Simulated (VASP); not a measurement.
# CaCrF6 (P-1) in VASP: single point with PBEsol+U

Aim: the single point of CaCrF6 with PBEsol+U.

Program: VASP 6.6.1. These are calculated values, not measurements. Logs are shortened: lines on timing, memory, paths and dates and some standing lists are left out, and cuts for length are marked.

## (1) The cell of the first run

The typed cell holds 8 atoms: a = 5.232 Å, b = 5.243 Å, c = 5.627 Å, α = 62.40°, β = 62.37°, γ = 60.10°.

## (2) Single point, PBEsol+U, collinear spin

The input, INCAR:

```
PREC = Accurate
ENCUT = 520
EDIFF = 1E-6
ISMEAR = -1
SIGMA = 0.1
LREAL = False
LASPH = True
NELM = 150
ALGO = Normal
ISIF = 2
LWAVE = False
LCHARG = False
ISPIN = 2
MAGMOM = 0 1.81 0 0 -0.01 0 0 -0.01
LORBIT = 11
LMAXMIX = 4
LDAU = True
LDAUTYPE = 2
LDAUL = -1 2 -1
LDAUU = 0 3.5 0
LDAUJ = 0 0 0
LDAUPRINT = 1
GGA = PS
NBANDS = 46
KPAR = 4
```

The input, KPOINTS:

```
regular mesh
0
Gamma
  6 6 6
```

The input, POSCAR:

```
CaCrF6
1.0
    5.2324056572      0.0000000000      0.0000000000
    2.6134888299      4.5449106590      0.0000000000
    2.6095974017      1.5064171774      4.7526512779
Ca Cr F
1 1 6
Direct
    0.5000000000      0.5000000000      0.5000000000
    0.0000000000      0.0000000000      0.0000000000
    0.9146189800      0.2139846400      0.2242543400
    0.2151323000      0.6469820800      0.2240672100
    0.3526809900      0.0857131400      0.7773437500
    0.7848677000      0.3530179200      0.7759327900
    0.0853810200      0.7860153600      0.7757456600
    0.6473190100      0.9142868600      0.2226562500
```

Potentials or basis: VASP PAW PBE potentials, release 64 (Ca_sv, Cr_pv, F).

Launch:

```sh
> cat potpaw_PBE.64/Ca_sv/POTCAR potpaw_PBE.64/Cr_pv/POTCAR potpaw_PBE.64/F/POTCAR > POTCAR
> mpirun -np 4 vasp_std > vasp.out
```

OUTCAR:

```text
PREC = Accurate
   ENCUT = 520
   EDIFF = 1E-6
   ISMEAR = -1
   LREAL = False
   LASPH = True
   NELM = 150
   ISIF = 2
   ISPIN = 2
   LORBIT = 11
   GGA = PS

 ion  position               nearest neighbor table
   1  0.500  0.500  0.500-   4 2.26   6 2.26   3 2.27   7 2.27   5 2.27   8 2.27
   2  0.000  0.000  0.000-   5 1.83   8 1.83   7 1.83   3 1.83   4 1.83   6 1.83
   3  0.915  0.214  0.224-   2 1.83   1 2.27
   4  0.215  0.647  0.224-   2 1.83   1 2.26
   5  0.353  0.086  0.777-   2 1.83   1 2.27
   6  0.785  0.353  0.776-   2 1.83   1 2.26
   7  0.085  0.786  0.776-   2 1.83   1 2.27
   8  0.647  0.914  0.223-   2 1.83   1 2.27

  Warning from LATTYP: Got some problem with cell dimensions!
  Tried to take original basis but could not verify dimensions!
  LATTYP: Found a triclinic cell.
 ALAT       =     9.3103138828
 B/A-ratio  =     0.5634040291
 C/A-ratio  =     0.6044202953
 COS(alpha) =     0.0004137448
 COS(beta)  =     0.3440337049
 COS(gamma) =     0.8442456099

  Lattice vectors:

 A1 = (   5.2417250828,  -6.0513278364,  -4.7526512779)
 A2 = (   2.6189168273,  -4.5449106590,   0.0000000000)
 A3 = (  -2.6095974017,  -1.5064171774,  -4.7526512779)

Analysis of symmetry for initial positions (statically):
=====================================================================
 Subroutine PRICEL returns:
 Original cell was already a primitive cell.

 Routine SETGRP: Setting up the symmetry group for a
 triclinic supercell.

 Subroutine GETGRP returns: Found  2 space group operations
 (whereof  2 operations were pure point group operations)
 out of a pool of  2 trial point group operations.

The static configuration has the point symmetry S_2 .

Analysis of symmetry for dynamics (positions and initial velocities):
=====================================================================
 Subroutine PRICEL returns:
 Original cell was already a primitive cell.

 Routine SETGRP: Setting up the symmetry group for a
 triclinic supercell.

 Subroutine GETGRP returns: Found  2 space group operations
 (whereof  2 operations were pure point group operations)
 out of a pool of  2 trial point group operations.

The dynamic configuration has the point symmetry S_2 .

Analysis of structural, dynamic, and magnetic symmetry:
=====================================================================
 Subroutine PRICEL returns:
 Original cell was already a primitive cell.

 Routine SETGRP: Setting up the symmetry group for a
 triclinic supercell.

 Subroutine GETGRP returns: Found  2 space group operations
 (whereof  2 operations were pure point group operations)
 out of a pool of  2 trial point group operations.

The overall configuration has the point symmetry S_2 .

 Subroutine INISYM returns: Found  2 space group operations
 (whereof  2 operations are pure point group operations),
 and found     1 'primitive' translations

----------------------------------------------------------------------------------------

                                     Primitive cell

  volume of cell :     113.0219

  direct lattice vectors                    reciprocal lattice vectors
     5.232405657  0.000000000  0.000000000     0.191116680 -0.109899038 -0.070104827
     2.613488830  4.544910659  0.000000000     0.000000000  0.220026327 -0.069740324
     2.609597402  1.506417177  4.752651278     0.000000000  0.000000000  0.210408873

  length of vectors
[... 110 lines left out ...]
   EFERMI_NEDOS =   21; number of points for ismear=-14 and -15
   IALGO  =     38    algorithm
   IMIX   =      4    mixing-type and parameters
     AMIX     =   0.40;   BMIX     =  1.00
     AMIX_MAG =   1.60;   BMIX_MAG =  1.00
  volume/ion in A,a.u.               =      14.13        95.34
  Fermi-wavevector in a.u.,A,eV,Ry     =   1.354401  2.559447 24.958554  1.834402
  Thomas-Fermi vector in A             =   2.481576
   LORBIT       =     11    0 simple, 1 ext, 2 COOP (PROOUT), +10 PAW based schemes
 LDA+U is selected, type is set to LDAUTYPE =  2
   angular momentum for each species LDAUL =    -1    2   -1
   U (eV)           for each species LDAUU =   0.0  3.5  0.0
   J (eV)           for each species LDAUJ =   0.0  0.0  0.0
   GGA     = PS    functional components
   LHFCALC =     F    Hartree Fock is set to
   AEXX    =    0.0000 exact exchange contribution
   IVDW    =     0    specifies the selected vdW correction
   LEPSILON=     F    determine dielectric tensor
   LRPA    =     F    only Hartree local field effects (RPA)
 spin polarized calculation
  energy-cutoff  :      520.00
  volume of cell :      113.02
 maximum number of plane-waves:      3068
   NGX = 19   NGY = 19   NGZ = 21

atom =   2  type =  2  l = 2

 onsite density matrix

spin component  1

  0.7305 -0.2895  0.0211  0.0426 -0.0012
 -0.2895  0.6347 -0.0147  0.0015  0.0416
  0.0211 -0.0147  0.2092  0.0142  0.0133
  0.0426  0.0015  0.0142  0.6397  0.2891
 -0.0012  0.0416  0.0133  0.2891  0.7280

spin component  2

  0.1699  0.1021 -0.0009 -0.0161  0.0003
  0.1021  0.2572  0.0011  0.0015 -0.0173
 -0.0009  0.0011  0.1368 -0.0001 -0.0011
 -0.0161  0.0015 -0.0001  0.2576 -0.1036
  0.0003 -0.0173 -0.0011 -0.1036  0.1710

 occupancies and eigenvectors

  o =  0.1008  v =  0.0000  0.0000  0.0000  0.0000  0.0000 -0.3363  0.2995  0.0060  0.4656  0.7618      0.0000  0.0000  0.0000  0.0000  0.0000  0.0000  0.0000  0.0000  0.0000  0.0000
  o =  0.1013  v =  0.0000  0.0000  0.0000  0.0000  0.0000 -0.7612  0.4645 -0.0448 -0.3034 -0.3329      0.0000  0.0000  0.0000  0.0000  0.0000  0.0000  0.0000  0.0000  0.0000  0.0000
  o =  0.1369  v =  0.0000  0.0000  0.0000  0.0000  0.0000  0.0332 -0.0170 -0.9990  0.0190  0.0176      0.0000  0.0000  0.0000  0.0000  0.0000  0.0000  0.0000  0.0000  0.0000  0.0000
  o =  0.2078  v = -0.0301  0.0156  0.9991 -0.0190 -0.0164  0.0000  0.0000  0.0000  0.0000  0.0000      0.0000  0.0000  0.0000  0.0000  0.0000  0.0000  0.0000  0.0000  0.0000  0.0000
  o =  0.3249  v =  0.0000  0.0000  0.0000  0.0000  0.0000 -0.5162 -0.7163 -0.0006  0.4226 -0.2045      0.0000  0.0000  0.0000  0.0000  0.0000  0.0000  0.0000  0.0000  0.0000  0.0000
  o =  0.3287  v =  0.0000  0.0000  0.0000  0.0000  0.0000  0.2001  0.4255  0.0039  0.7157 -0.5164      0.0000  0.0000  0.0000  0.0000  0.0000  0.0000  0.0000  0.0000  0.0000  0.0000
  o =  0.3853  v = -0.5982 -0.6554 -0.0045  0.3878 -0.2494  0.0000  0.0000  0.0000  0.0000  0.0000      0.0000  0.0000  0.0000  0.0000  0.0000  0.0000  0.0000  0.0000  0.0000  0.0000
  o =  0.3892  v = -0.2468 -0.3894 -0.0038 -0.6512  0.6028  0.0000  0.0000  0.0000  0.0000  0.0000      0.0000  0.0000  0.0000  0.0000  0.0000  0.0000  0.0000  0.0000  0.0000  0.0000
  o =  0.9798  v = -0.3587  0.3838  0.0042  0.5258  0.6690  0.0000  0.0000  0.0000  0.0000  0.0000      0.0000  0.0000  0.0000  0.0000  0.0000  0.0000  0.0000  0.0000  0.0000  0.0000
  o =  0.9799  v =  0.6721 -0.5208  0.0415  0.3857  0.3557  0.0000  0.0000  0.0000  0.0000  0.0000      0.0000  0.0000  0.0000  0.0000  0.0000  0.0000  0.0000  0.0000  0.0000  0.0000

 number of electron      64.0000007 magnetization       1.9999998

 Free energy of the ion-electron system (eV)
  ---------------------------------------------------
  ext. energy  EPLUGINS =         0.00000000
  ---------------------------------------------------
  free energy    TOTEN  =       -45.60825110 eV

  energy without entropy =      -45.60798074  energy(sigma->0) =      -45.60811592

 E-fermi :  -0.7319     XC(G=0):  -9.1481

 val. band max:       -1.5744808923   @ k =   0.0000   0.5000  -0.0000
 cond. band min:       0.0402762601   @ k =   0.0000   0.0000   0.0000
 fundamental gap:      1.6147571524
 Fermi energy:        -0.7318623961

 spin component 1

 k-point     1 :       0.0000    0.0000    0.0000
  band No.  band energies     occupation
      1     -45.9906      1.00000
      2     -45.5670      1.00000
      3     -45.5239      1.00000
      4     -38.3528      1.00000
      5     -22.9494      1.00000
      6     -22.4419      1.00000
[... 2249 lines left out ...]
     43       8.6963      0.00000
     44       9.1222      0.00000

 [... further k-points ...]

 [bands above 44 left out]

------------------------ aborting loop because EDIFF is reached ----------------------------------------

  FORCE on cell =-STRESS in cart. coord.  units (eV):
  Direction    XX          YY          ZZ          XY          YZ          ZX
  --------------------------------------------------------------------------------------
  -------------------------------------------------------------------------------------
  Total        0.5668751      0.4916298      0.6758919      0.0392887      0.0814547     -0.0208635
  in kB        8.0359142      6.9692503      9.5813153      0.5569495      1.1546861     -0.2957564
  external PRESSURE =       8.1954933 kB  Pullay stress =       0.0000000 kB

 VOLUME and BASIS-vectors are now :
 -----------------------------------------------------------------------------
  energy-cutoff  :      520.00
  volume of cell :      113.02
      direct lattice vectors                 reciprocal lattice vectors
     5.232405657  0.000000000  0.000000000     0.191116680 -0.109899038 -0.070104827
     2.613488830  4.544910659  0.000000000     0.000000000  0.220026327 -0.069740324
     2.609597402  1.506417177  4.752651278     0.000000000  0.000000000  0.210408873

 POSITION                                       TOTAL-FORCE (eV/Angst)
 -----------------------------------------------------------------------------------
      5.22775      3.02566      2.37633         0.000000      0.000000      0.000000
      0.00000      0.00000      0.00000         0.000000      0.000000      0.000000
      5.93012      1.31036      1.06580         0.032617      0.190257      0.171404
      3.40127      3.27801      1.06491         0.110981     -0.094347      0.136129
      4.09793      1.56056      3.69444         0.182253      0.061858     -0.181455
      7.05423      2.77331      3.68774        -0.110981      0.094347     -0.136129
      4.52537      4.74097      3.68685        -0.032617     -0.190257     -0.171404
      6.35756      4.49077      1.05821        -0.182253     -0.061858      0.181455
 -----------------------------------------------------------------------------------
    total drift:                               -0.000000     -0.000000     -0.000000

  FREE ENERGIE OF THE ION-ELECTRON SYSTEM (eV)
  ---------------------------------------------------
  free  energy   TOTEN  =       -45.6082511009 eV

  energy  without entropy=      -45.6079807446  energy(sigma->0) =      -45.60811592

 total charge

# of ion       s       p       d       tot
------------------------------------------
    1        2.020   5.869   0.213   8.102
    2        0.371   6.499   3.895  10.765
    3        1.738   4.351   0.000   6.089
    4        1.738   4.352   0.000   6.089
    5        1.738   4.351   0.000   6.089
    6        1.738   4.352   0.000   6.089
    7        1.738   4.351   0.000   6.089
    8        1.738   4.351   0.000   6.089
--------------------------------------------------
tot         12.820  38.476   4.108  55.403

 magnetization (x)

# of ion       s       p       d       tot
------------------------------------------
    1        0.000   0.000   0.002   0.003
    2        0.009   0.019   1.948   1.976
    3       -0.000  -0.003   0.000  -0.003
    4       -0.000  -0.002   0.000  -0.002
    5       -0.000  -0.004   0.000  -0.004
    6       -0.000  -0.002   0.000  -0.002
    7       -0.000  -0.003   0.000  -0.003
    8       -0.000  -0.004   0.000  -0.004
--------------------------------------------------
tot          0.008   0.002   1.950   1.961
```

Wall time 4.5 min (4 MPI ranks of Intel Xeon 6975P-C (Granite Rapids), shared host); peak memory 0.9 GiB.

What came out:

```
Free energy                                           : -45.6083 eV
Pressure                                              : 0.8 GPa
Largest force                                         : 0.265 eV/Å
Band gap on the k mesh                                : 1.61 eV, indirect (least direct gap 1.75 eV)
Net moment                                            : 2.00 μB per cell
Site moments                                          : Ca +0.00; Cr +1.98; F -0.00 μB
Valence electrons inside the program's atomic spheres : Ca 8.10; Cr 10.77; F 6.09
```

Forces in eV/Å, atoms in the order of the input:
```
Ca   0.000  0.000  0.000
Cr   0.000  0.000  0.000
F    0.033  0.190  0.171
F    0.111 -0.094  0.136
F    0.182  0.062 -0.181
F   -0.111  0.094 -0.136
F   -0.033 -0.190 -0.171
F   -0.182 -0.062  0.181
```

Stress tensor (GPa, compression positive):
```
 0.80  0.06 -0.03
 0.06  0.70  0.12
-0.03  0.12  0.96
```

Eigenvalues of the final occupation matrices:
```
    site  spin  trace               eigenvalues
site 2 d     1   2.94  0.21 0.39 0.39 0.98 0.98
site 2 d     2   0.99  0.10 0.10 0.14 0.32 0.33
```

Caveat: the PAW data sets were made with another functional, which shifts forces and pressure a little; a cell with one magnetic atom can't hold antiferromagnetic order, which such compounds often take. A k mesh can miss the band edges.
